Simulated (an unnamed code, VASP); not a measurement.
# MoSe2 in two plane-wave programs, part 2 of 2

Aim: how closely do two programs agree when they are given the same cell, functional and k mesh? The cell is taken from a series of runs on this material, whose earlier steps may have relaxed, scaled, displaced or heated it; both programs get it as it stands.

VASP 6.6.1 and the unnamed code.

So far: Starting point; VASP: relaxation of cell and atoms, LDA, pair 1; the unnamed code: relaxation of cell and atoms, LDA, pair 1; Side by side.

**5. VASP: relaxation of cell and atoms, LDA, pair 2**

Level of this step: LDA, no spin polarisation; plane waves and PAW (Mo_sv, Se) (VASP).

The relaxed volume is the usual yardstick between codes: in a stiff, nearly cubic crystal its relative difference is about their pressure difference at one cell divided by the bulk modulus.

The input, INCAR:

```
SYSTEM = MoSe2
PREC = Accurate
ENCUT = 500
EDIFF = 1E-07
NELM = 120
ISMEAR = 0
SIGMA = 0.01
LREAL = .FALSE.
ALGO = Normal
GGA = CA
NBANDS = 19
LASPH = .TRUE.
LORBIT = 11
LWAVE = .FALSE.
LCHARG = .FALSE.
ISIF = 3
IBRION = 2
NSW = 80
EDIFFG = -0.005
GGA_COMPAT = .FALSE.
NELMIN = 4
EFERMI = MIDGAP
KPAR = 2
```

The input, POSCAR:

```
MoSe2
1.0
    1.6263540000      0.9389760000      6.3500270000
   -1.6263540000      0.9389760000      6.3500270000
    0.0000000000     -1.8779520000      6.3500270000
Mo Se
1 2
Direct
    0.6668461410      0.6668461410      0.6668461410
    0.2465881379      0.2465881379      0.2465881379
    0.4203328059      0.4203328059      0.4203328059
```

The input, KPOINTS:

```
Automatic mesh
0
Gamma
12 12 12
0 0 0
```

Potentials, in the order of the species: Mo_sv and Se (LDA family, release 64).

On the command line:

```
$ mpirun -np 2 vasp_std
```

Numbers of over 12 decimals in the logs are rounded to 6 here.

The program printed:

```text
[... set-up lines as in an earlier step ...]
 entering main loop
       N       E                     dE             d eps       ncg     rms          rms(c)
DAV:   1     0.191650897709E+03    0.19165E+03   -0.14402E+04  7742   0.124E+03
DAV:   2    -0.156391234491E+02   -0.20729E+03   -0.20291E+03  8573   0.327E+02
DAV:   3    -0.235556344716E+02   -0.79165E+01   -0.78227E+01  8462   0.591E+01
DAV:   4    -0.236322690889E+02   -0.76635E-01   -0.76585E-01  8452   0.595E+00
[...]
DAV:  12    -0.226294203756E+02    0.58357E-06   -0.80396E-06  8213   0.194E-02    0.147E-02
DAV:  13    -0.226294216657E+02   -0.12901E-05   -0.13303E-06  7985   0.759E-03    0.625E-03
DAV:  14    -0.226294216268E+02    0.38867E-07   -0.71992E-07  8219   0.572E-03
   1 F= -.22629422E+02 E0= -.22629422E+02  d E =-.226294E+02
[... from here on, the cycles between the ionic steps are left out ...]
   2 F= -.22627966E+02 E0= -.22627966E+02  d E =0.145564E-02
   3 F= -.22629867E+02 E0= -.22629867E+02  d E =-.445072E-03
   4 F= -.22629867E+02 E0= -.22629867E+02  d E =-.444951E-03
   5 F= -.22629878E+02 E0= -.22629878E+02  d E =-.112238E-04
   6 F= -.22629880E+02 E0= -.22629880E+02  d E =-.130617E-04
   7 F= -.22629885E+02 E0= -.22629885E+02  d E =-.542672E-05
 trial-energy change:   -0.000005  1 .order   -0.000005   -0.000007   -0.000004
 step:   2.0590(harm=  2.0590)  dis= 0.00093  next Energy=   -22.629887 (dE=-0.744E-05)
 reached required accuracy - stopping structural energy minimisation
```

Hardware: 2 MPI ranks of Intel Xeon Platinum 8375C at 2.90GHz (Ice Lake), shared host.

Parts of OUTCAR (step 5):

```text
  Total       -0.0108831     -0.0108831     -0.0107834      0.0000000      0.0000000      0.0000000
  in kB       -0.2986892     -0.2986892     -0.2959528      0.0000000      0.0000000      0.0000000
  external PRESSURE =      -0.2977771 kB  Pullay stress =       0.0000000 kB

 POSITION                                       TOTAL-FORCE (eV/Angst)
 -----------------------------------------------------------------------------------
      0.00000      0.00000     12.70990         0.000000      0.000000      0.000373
      0.00000      0.00000      4.69814        -0.000000     -0.000000     -0.003903
      0.00000      0.00000      8.01318         0.000000      0.000000      0.003531
 -----------------------------------------------------------------------------------
    total drift:                               -0.000000     -0.000003      0.000017

  FREE ENERGIE OF THE ION-ELECTRON SYSTEM (eV)
  ---------------------------------------------------
  free  energy   TOTEN  =       -22.6298850661 eV

  energy  without entropy=      -22.6298850661  energy(sigma->0) =      -22.62988507

[... 2 parts as in an earlier step ...]

[... 2 further parts left out ...]
[key lines of the parts left out:]
E-fermi :   7.3207
```

**6. The unnamed code: relaxation of cell and atoms, LDA, pair 2**

The same cell, functional (in two slightly different forms) and mesh now go to the unnamed code, which takes its cutoff from its data sets.

The cell is taken from a series of runs on this material, whose earlier steps may have relaxed, scaled, displaced or heated it; both programs get it as it stands.

The input, input.yaml:

```yaml
crystal:
  lattice:
    - [1.6263541046, 0.9389761438, 6.3500273119]
    - [-1.6263541046, 0.9389761438, 6.3500273119]
    - [0.0, -1.8779517964, 6.3500273846]
  atoms:
    - { symbol: Mo, position: [0.6668460825, 0.6668460825, 0.6668460825] }
    - { symbol: Se, position: [0.2465881194, 0.2465881194, 0.2465881194] }
    - { symbol: Se, position: [0.4203327981, 0.4203327981, 0.4203327981] }
kpoints:
  mp_grid: { grid: [12, 12, 12] }
hamiltonian:
  xc: lda
scf:
  occupations: { method: fixed }
output:
  forces: true
  stress: true
  eigenvalues: true
relax:
  adjacent_minimum: "off"
  f_tol: 0.001
  max_steps: 60
  cell: { stress_tol: 0.01 }
```

On the command line:

```
$ dft run input.yaml --threads 4 --pin off --max-ram 8192MiB --backend cpu --events-out ev --progress --plain --runs-dir out
```

The program printed:

```text
[...]
Crystal: 3 atoms, lattice volume = 58.183 Å³
Basis set: ecut = 420 eV, 1173 PW (Γ), FFT grids on a1−a3, a2−a3, a3
Bands: 28, of which v1, the nominal top of the filled ones, is band 23 counted from 1 (22 counted from 0)
Symmetry: 6 space group operations
[...]
k-points: 189 of 1728 (time reversal used)
[...]
--- Relaxed structure (5 steps of the walk, 4 accepted, 1 SCFs on fresh bases) ---
[...]
cell:  # Å, volume = 58.1388 Å³
    - [1.626606, 0.939121, 6.343231]
    - [-1.626606, 0.939121, 6.343231]
    - [0, -1.878242, 6.343231]
  atoms:
    - { symbol: Mo, position: [0.666847, 0.666847, 0.666847] }
    - { symbol: Se, position: [0.246508, 0.246508, 0.246508] }
    - { symbol: Se, position: [0.420413, 0.420413, 0.420413] }
[key lines of the parts left out:]
SCF converged after 6 iterations
Free energy (F): -15611.557878 eV
Fermi energy:    12.917787 eV
P = ⅓ Tr σ = -0.0001 GPa (-0.001 kbar)
```

Wall time 33 s (4 threads of Arm Neoverse V2, shared host); peak memory 0.54 GiB.

**7. Differences**

What differs besides the data sets and the points named for the pairs above, as far as they apply: fixed occupations in the unnamed code, narrow Gaussian smearing in VASP; the data sets hold 46 valence electrons in the unnamed code (on its default PAW (the set named soft_2) files) and 26 in VASP. Total energies have different zeros and are not compared.

Compared:

```
                                         quantity  unnamed  VASP  difference
                                      volume (Å³)   58.14  58.38     -0.41 %
edge a after relaxation, in the typed setting (Å)   6.615  6.626     -0.15 %
```

**8. Results**

```
difference in volume (relaxation of cell and atoms, LDA, pair 1) : -0.26 %
difference in volume (relaxation of cell and atoms, LDA, pair 2) : -0.41 %
```

The difference in volume is -0.41 % (relaxation of cell and atoms, LDA, pair 2), within the 1.2 % picked in this series as the mark of a large difference, as far as the stopping tolerances let one tell. The data sets hold unlike numbers of valence electrons (46 in the unnamed code and 26 in VASP), so part of the differences may come from the potentials. 1 further pair of this series is not shown here. How closely two codes agree says nothing of how well the functional describes the real material.

[Lines on the potential files, build, host, timing and source positions are cut from VASP's logs without a mark.]

[Logs are printed without paths, hosts, clocks, repeated set-up lines and the standing remarks that a program may print on its own settings, such as how far it seeks lower states.]

[Hosts, paths, dates, database ids (printed as entryN), source tags and the programs' standing remarks are cut or masked in the printed files.]

[VASP runs that did not converge can be left out without a line of their own.]
